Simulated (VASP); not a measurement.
# MnSe (Fm-3m) in VASP: further runs

Runs on MnSe. Level: PBEsol. Tasks: relaxation of cell and atoms, single point.

Program: VASP 6.6.1. These are calculated values, not measurements. Logs are shortened: lines on timing, memory, paths and dates and some standing lists are left out, and cuts for length are marked.

### 1 The cell of the first run

The structure is cubic, space group Fm-3m (No. 225). Conventional cell: a = 5.448 Å, b = 5.448 Å, c = 5.448 Å, α = 90.00°, β = 90.00°, γ = 90.00°. Within 3.6 Å of Mn (site symmetry m-3m) lie 6 Se at 2.72 Å. Se (site symmetry m-3m) has 6 Mn at 2.72 Å within 3.6 Å.

### 2 Relaxation of cell and atoms, PBEsol, collinear spin, ferromagnetic start

INCAR

```
PREC = Accurate
ENCUT = 600
EDIFF = 1E-6
ISMEAR = 0
SIGMA = 0.1
LREAL = False
LASPH = True
NELM = 150
ALGO = Normal
ISIF = 3
LWAVE = False
LCHARG = False
ISPIN = 2
MAGMOM = 4.63 0
LORBIT = 11
LMAXMIX = 4
GGA = PS
IBRION = 2
NSW = 100
EDIFFG = -0.005
```

KPOINTS

```
regular mesh
0
Gamma
  14 14 14
```

POSCAR

```
MnSe
1.0
    0.0000000000      2.7240000000      2.7240000000
    2.7240000000      0.0000000000      2.7240000000
    2.7240000000      2.7240000000      0.0000000000
Mn Se
1 1
Direct
    0.0000000000      0.0000000000      0.0000000000
    0.5000000000      0.5000000000      0.5000000000
```

Potentials or basis: VASP PAW PBE potentials, release 64 (Mn_pv, Se).

The run is started by

```sh
cat potpaw_PBE.64/Mn_pv/POTCAR potpaw_PBE.64/Se/POTCAR > POTCAR
mpirun -np 1 vasp_std > vasp.out
```

OUTCAR:

```text
PREC = Accurate
   ENCUT = 600
   EDIFF = 1E-6
   ISMEAR = 0
   LREAL = False
   LASPH = True
   NELM = 150
   ISIF = 3
   ISPIN = 2
   LORBIT = 11
   GGA = PS
   IBRION = 2
   NSW = 100
   EDIFFG = -0.005

 ion  position               nearest neighbor table
   1  0.000  0.000  0.000-   2 2.72   2 2.72   2 2.72   2 2.72   2 2.72   2 2.72
   2  0.500  0.500  0.500-   1 2.72   1 2.72   1 2.72   1 2.72   1 2.72   1 2.72

  LATTYP: Found a face centered cubic cell.
 ALAT       =     5.4480000000

  Lattice vectors:

 A1 = (   0.0000000000,   2.7240000000,   2.7240000000)
 A2 = (   2.7240000000,   0.0000000000,   2.7240000000)
 A3 = (   2.7240000000,   2.7240000000,   0.0000000000)

Analysis of symmetry for initial positions (statically):
=====================================================================
 Subroutine PRICEL returns:
 Original cell was already a primitive cell.

 Routine SETGRP: Setting up the symmetry group for a
 face centered cubic supercell.

 Subroutine GETGRP returns: Found 48 space group operations
 (whereof 48 operations were pure point group operations)
 out of a pool of 48 trial point group operations.

The static configuration has the point symmetry O_h .

Analysis of symmetry for dynamics (positions and initial velocities):
=====================================================================
 Subroutine PRICEL returns:
 Original cell was already a primitive cell.

 Routine SETGRP: Setting up the symmetry group for a
 face centered cubic supercell.

 Subroutine GETGRP returns: Found 48 space group operations
 (whereof 48 operations were pure point group operations)
 out of a pool of 48 trial point group operations.

The dynamic configuration has the point symmetry O_h .

Analysis of structural, dynamic, and magnetic symmetry:
=====================================================================
 Subroutine PRICEL returns:
 Original cell was already a primitive cell.

 Routine SETGRP: Setting up the symmetry group for a
 face centered cubic supercell.

 Subroutine GETGRP returns: Found 48 space group operations
 (whereof 48 operations were pure point group operations)
 out of a pool of 48 trial point group operations.

The overall configuration has the point symmetry O_h .

 Subroutine INISYM returns: Found 48 space group operations
 (whereof 48 operations are pure point group operations),
 and found     1 'primitive' translations

----------------------------------------------------------------------------------------

                                     Primitive cell

  volume of cell :      40.4251

  direct lattice vectors                    reciprocal lattice vectors
     0.000000000  2.724000000  2.724000000    -0.183553598  0.183553598  0.183553598
     2.724000000  0.000000000  2.724000000     0.183553598 -0.183553598  0.183553598
     2.724000000  2.724000000  0.000000000     0.183553598  0.183553598 -0.183553598

  length of vectors
     3.852317744  3.852317744  3.852317744     0.317924157  0.317924157  0.317924157

  position of ions in fractional coordinates (direct lattice)
     0.000000000  0.000000000  0.000000000
     0.500000000  0.500000000  0.500000000

  ion indices of the primitive-cell ions
   primitive index   ion index
                 1           1
                 2           2

----------------------------------------------------------------------------------------

 KPOINTS: regular mesh

Automatic generation of k-mesh.
 Grid dimensions read from file:
 generate k-points for:   14   14   14

 Generating k-lattice:

  Cartesian coordinates                     Fractional coordinates (reciprocal lattice)
    -0.013110971  0.013110971  0.013110971     0.071428571  0.000000000  0.000000000
     0.013110971 -0.013110971  0.013110971     0.000000000  0.071428571  0.000000000
     0.013110971  0.013110971 -0.013110971     0.000000000  0.000000000  0.071428571

  Length of vectors
     0.022708868  0.022708868  0.022708868

  Shift w.r.t. Gamma in fractional coordinates (k-lattice)
     0.000000000  0.000000000  0.000000000

 Subroutine IBZKPT returns following result:
 ===========================================

 Found    104 irreducible k-points:

 Following reciprocal coordinates:
            Coordinates               Weight
  0.000000  0.000000  0.000000      1.000000
  0.071429  0.000000  0.000000      8.000000
  0.142857  0.000000  0.000000      8.000000
  0.214286  0.000000  0.000000      8.000000
  0.285714  0.000000  0.000000      8.000000
  0.357143  0.000000  0.000000      8.000000
[... 16 lines left out ...]
  0.214286  0.142857  0.000000     24.000000
  0.285714  0.142857  0.000000     24.000000
 [... further k-points ...]
   k-points           NKPTS =    104   k-points in BZ     NKDIM =    104   number of bands    NBANDS=     15
   number of dos      NEDOS =    301   number of ions     NIONS =      2
   total plane-waves  NPLWV =  32768
   dimension x,y,z NGX =    32 NGY =   32 NGZ =   32
   dimension x,y,z NGXF=    64 NGYF=   64 NGZF=   64
   ions per type =               1   1
   NGX,Y,Z   is equivalent  to a cutoff of  13.81, 13.81, 13.81 a.u.
   NGXF,Y,Z  is equivalent  to a cutoff of  27.62, 27.62, 27.62 a.u.
 SYSTEM =  unknown system
   PREC   = accura    normal or accurate (medium, high low for compatibility)
   ISTART =      0    job   : 0-new  1-cont  2-samecut
   ICHARG =      2    charge: 1-file 2-atom 10-const
   ISPIN  =      2    spin polarized calculation?
   LNONCOLLINEAR =      F non collinear calculations
   LSORBIT =      F    spin-orbit coupling
   LASPH  =      T    aspherical Exc in radial PAW
   ENCUT  =  600.0 eV  44.10 Ry    6.64 a.u.   7.69  7.69  7.69*2*pi/ulx,y,z
   NELM   =    150;   NELMIN=  2; NELMDL= -5     # of ELM steps
   EDIFF  = 0.1E-05   stopping-criterion for ELM
   LREAL  =      F    real-space projection
   EDIFFG = -.5E-02   stopping-criterion for IOM
   NSW    =    100    number of steps for IOM
   IBRION =      2    ionic relax: 0-MD 1-quasi-New 2-CG
   NFREE  =      1    steps in history (QN), initial steepest desc. (CG)
   ISIF   =      3    stress and relaxation
   ISYM   =      2    0-nonsym 1-usesym 2-fastsym
   POTIM  = 0.5000    time-step for ionic-motion
   TEBEG  =    0.0;   TEEND  =   0.0 temperature during run
   PSTRESS=    0.0 pullay stress
   NELECT =      19.0000    total number of electrons
   NUPDOWN=      -1.0000    fix difference up-down
   EMIN   =  10.00;   EMAX   =-10.00  energy-range for DOS
   EFERMI =   0.00;   METHOD = LEGACY
   ISMEAR =     0;   SIGMA  =   0.10  broadening in eV -4-tet -1-fermi 0-gaus
   EFERMI_NEDOS =   21; number of points for ismear=-14 and -15
   IALGO  =     38    algorithm
   IMIX   =      4    mixing-type and parameters
     AMIX     =   0.40;   BMIX     =  1.00
     AMIX_MAG =   1.60;   BMIX_MAG =  1.00
  volume/ion in A,a.u.               =      20.21       136.40
  Fermi-wavevector in a.u.,A,eV,Ry     =   1.272845  2.405329 22.043274  1.620135
  Thomas-Fermi vector in A             =   2.405701
   LORBIT       =     11    0 simple, 1 ext, 2 COOP (PROOUT), +10 PAW based schemes
   GGA     = PS    functional components
   LHFCALC =     F    Hartree Fock is set to
   AEXX    =    0.0000 exact exchange contribution
   IVDW    =     0    specifies the selected vdW correction
   LEPSILON=     F    determine dielectric tensor
   LRPA    =     F    only Hartree local field effects (RPA)
 conjugate gradient relaxation of ions
 spin polarized calculation
 Gauss-broadening in eV      SIGMA  =   0.10
  energy-cutoff  :      600.00
  volume of cell :       40.43
 maximum number of plane-waves:      1369
   NGX = 15   NGY = 15   NGZ = 15

--------------------------------------- Ionic step        1  -------------------------------------------

 number of electron      19.0000001 magnetization       4.6927221

 Free energy of the ion-electron system (eV)
  ---------------------------------------------------
  ext. energy  EPLUGINS =         0.00000000
  ---------------------------------------------------
  free energy    TOTEN  =       -13.97215083 eV

  energy without entropy =      -13.96658270  energy(sigma->0) =      -13.96936676

------------------------ aborting loop because EDIFF is reached ----------------------------------------

  FORCE on cell =-STRESS in cart. coord.  units (eV):
  Direction    XX          YY          ZZ          XY          YZ          ZX
  --------------------------------------------------------------------------------------
  -------------------------------------------------------------------------------------
  Total       -1.3655700     -1.3655700     -1.3655700      0.0000000      0.0000000     -0.0000000
  in kB      -54.1219274    -54.1219274    -54.1219274      0.0000000      0.0000000     -0.0000000
  external PRESSURE =     -54.1219274 kB  Pullay stress =       0.0000000 kB
[... 57 lines left out ...]
  energy  without entropy=      -14.0509579087  energy(sigma->0) =      -14.05326949

--------------------------------------- Ionic step        3  -------------------------------------------

 number of electron      19.0000009 magnetization       4.3922589

 Free energy of the ion-electron system (eV)
  ---------------------------------------------------
  ext. energy  EPLUGINS =         0.00000000
  ---------------------------------------------------
  free energy    TOTEN  =       -14.05650202 eV

  energy without entropy =      -14.05172359  energy(sigma->0) =      -14.05411280

 E-fermi :   6.6734     XC(G=0): -11.0456

 val. band max:        6.6704363010   @ k =  -0.3571   0.2143   0.0714
 cond. band min:       6.6772689720   @ k =   0.5000   0.2857   0.0714
 fundamental gap:      0.0068326710
 Fermi energy:         6.6733513522

 spin component 1

 k-point     1 :       0.0000    0.0000    0.0000
  band No.  band energies     occupation
      1     -43.7583      1.00000
      2     -43.7583      1.00000
      3     -43.7583      1.00000
      4      -8.5860      1.00000
      5       3.2787      1.00000
      6       3.2787      1.00000
      7       3.2787      1.00000
      8       3.3739      1.00000
      9       3.3739      1.00000
     10       5.1443      1.00000
     11       5.1443      1.00000
     12       5.1443      1.00000
     13       8.4676      0.00000
     14      15.2498      0.00000
     15      15.2498      0.00000
[... 399 lines left out ...]
      1     -43.7622      1.00000
      2     -43.7594      1.00000
      3     -43.7592      1.00000
      4      -7.8674      1.00000
      5       1.1456      1.00000
      6       2.3655      1.00000
      7       2.5913      1.00000
      8       3.3540      1.00000
      9       3.6222      1.00000
     10       4.2675      1.00000
     11       5.4731      1.00000
     12       6.1867      1.00000
     13      11.2347      0.00000
     14      12.1124      0.00000
     15      13.3709      0.00000

 [... further k-points ...]

 spin component 2

 k-point     1 :       0.0000    0.0000    0.0000
  band No.  band energies     occupation
      1     -39.5663      1.00000
      2     -39.5663      1.00000
      3     -39.5663      1.00000
      4      -8.3423      1.00000
      5       5.3424      1.00000
      6       5.3424      1.00000
      7       5.3424      1.00000
      8       6.6444      0.65878
      9       6.6444      0.65878
     10       6.6444      0.65878
     11       6.7689      0.08828
     12       6.7689      0.08828
     13       9.3512      0.00000
     14      16.3061      0.00000
     15      16.3061      0.00000
[... 443 lines left out ...]
  FREE ENERGIE OF THE ION-ELECTRON SYSTEM (eV)
  ---------------------------------------------------
  free  energy   TOTEN  =       -14.0565020166 eV

  energy  without entropy=      -14.0517235909  energy(sigma->0) =      -14.05411280

 reached required accuracy - stopping structural energy minimisation

 total charge

# of ion       s       p       d       tot
------------------------------------------
    1        0.241   6.190   4.991  11.421
    2        1.449   2.400   0.050   3.899
--------------------------------------------------
tot          1.690   8.589   5.040  15.320

 magnetization (x)

# of ion       s       p       d       tot
------------------------------------------
    1        0.056   0.046   3.914   4.017
    2        0.025   0.030   0.019   0.073
--------------------------------------------------
tot          0.081   0.076   3.933   4.090
```

It took 2.2 min on 1 thread of Intel Xeon 6975P-C (Granite Rapids), shared host; peak memory 0.31 GiB.

Results:

* Free energy: -14.0565 eV
* Relaxed volume: 18.07 Å³/atom
* Relaxed cell: a = 3.711 Å, b = 3.711 Å, c = 3.711 Å, α = 60.00°, β = 60.00°, γ = 60.00°
* Space group after relaxing (to 0.1 Å): Fm-3m (No. 225)
* Energy gained by relaxing: 42.2 meV/atom
* Ionic steps: 3
* Pressure after relaxing: 0.0 GPa
* Net moment: 4.39 μB per cell
* Site moments: Mn +4.02; Se +0.07 μB
* Valence electrons inside the program's atomic spheres: Mn 11.42; Se 3.90

Step by step:
```tsv
step	energy change (eV)	largest force (eV/Å)	pressure (GPa)	volume (Å³)
1	0.0000	0.0000	-5.41	40.43
2	-0.0834	0.0000	-0.81	36.56
3	-0.0844	0.0000	0.02	36.14
```

Final structure:
```
Mn Se
1.0
     0.00000    2.62417    2.62417
     2.62417    0.00000    2.62417
     2.62417    2.62417    0.00000
Mn Se
1 1
Direct
  0.00000 0.00000 0.00000
  0.50000 0.50000 0.50000
```

Levels at points of the mesh, in eV from the Fermi level:
Spin up:
```tsv
k point	band 9	band 10	band 11	band 12	band 13	band 14	band 15
(0.00, 0.00, 0.00)	-3.30	-1.53	-1.53	-1.53	1.79	8.58	8.58
(0.50, 0.00, 0.00)	-2.86	-2.48	0.85	0.85	2.53	5.09	5.09
(0.50, 0.50, 0.00)	-3.04	-2.70	-2.70	-2.21	0.50	5.14	11.31
```
Spin down:
```
           k point  band 4  band 5  band 6  band 7  band 8  band 9  band 10  band 11
(0.00, 0.00, 0.00)  -15.02   -1.33   -1.33   -1.33   -0.03   -0.03    -0.03     0.10
(0.50, 0.00, 0.00)  -13.63   -6.86   -3.42   -3.42    0.94    0.94     1.15     3.00
(0.50, 0.50, 0.00)  -13.44   -5.98   -3.23   -3.23   -1.21    0.53     1.20     1.20
```

Caveat: the PAW data sets were made with another functional, which shifts forces and pressure a little; a cell with one magnetic atom can't hold antiferromagnetic order, which such compounds often take; semilocal functionals often make such compounds metallic where correlation or magnetic order opens a gap, which also shifts bond lengths. With open d or f shells a metallic result of PBEsol can be an artefact of self-interaction; +U or a hybrid may open a gap.

### 3 Single point, PBEsol, collinear spin, ferromagnetic start

INCAR

```
  PREC = Accurate
  ENCUT = 520
  EDIFF = 1E-6
  ISMEAR = 0
  SIGMA = 0.1
  LREAL = F
  LASPH = T
  NELM = 150
  ALGO = Normal
  ISIF = 2
  LWAVE = F
  LCHARG = F
  ISPIN = 2
  MAGMOM = 4 0
  LORBIT = 11
  LMAXMIX = 4
  GGA = PS
  NBANDS = 20
```

KPOINTS

```
regular mesh
0
Gamma
  6 6 6
```

POSCAR is that of step 2.

Potentials or basis: VASP PAW PBE potentials, release 64 (Mn_pv, Se).

The run is started by

```sh
cat potpaw_PBE.64/Mn_pv/POTCAR potpaw_PBE.64/Se/POTCAR > POTCAR
mpirun -np 1 vasp_std > vasp.out
```

It took 18 s on 1 thread of Intel Xeon 6975P-C (Granite Rapids), shared host; peak memory 0.18 GiB.

Results (log left out):

```yaml
Free_energy: -13.9847 eV
Pressure: -6.2 GPa
Net_moment: 4.61 μB per cell
Site_moments: Mn +4.19; Se +0.08 μB
Valence_electrons_inside_the_program's_atomic_spheres: Mn 11.31; Se 3.85
```

Levels at points of the mesh, in eV from the Fermi level:
Spin up:
```csv
k point,band 10,band 11,band 12,band 13,band 14,band 15
"(0.00, 0.00, 0.00)",-1.54,-1.54,-1.54,0.88,8.17,8.17
"(0.50, 0.00, 0.00)",-2.72,0.34,0.34,2.35,4.84,4.84
"(0.50, 0.50, 0.00)",-2.93,-2.93,-2.56,0.14,4.89,10.18
```
Spin down:
```
           k point  band 3  band 4  band 5  band 6  band 7  band 8  band 9  band 10  band 11  band 12
(0.00, 0.00, 0.00)  -46.26  -14.36   -1.35   -1.35   -1.35    0.16    0.16     0.16     0.23     0.23
(0.50, 0.00, 0.00)  -46.26  -13.27   -6.21   -3.07   -3.07    0.95    0.95     1.11     2.87     2.89
(0.50, 0.50, 0.00)  -46.27  -13.10   -5.40   -2.99   -2.99   -0.81    0.58     1.17     1.17     1.19
```

Caveat: the cell stands under tension; the PAW data sets were made with another functional, which shifts forces and pressure a little; a cell with one magnetic atom can't hold antiferromagnetic order, which such compounds often take; semilocal functionals often make such compounds metallic where correlation or magnetic order opens a gap, which also shifts bond lengths. With open d or f shells a metallic result of PBEsol can be an artefact of self-interaction; +U or a hybrid may open a gap.
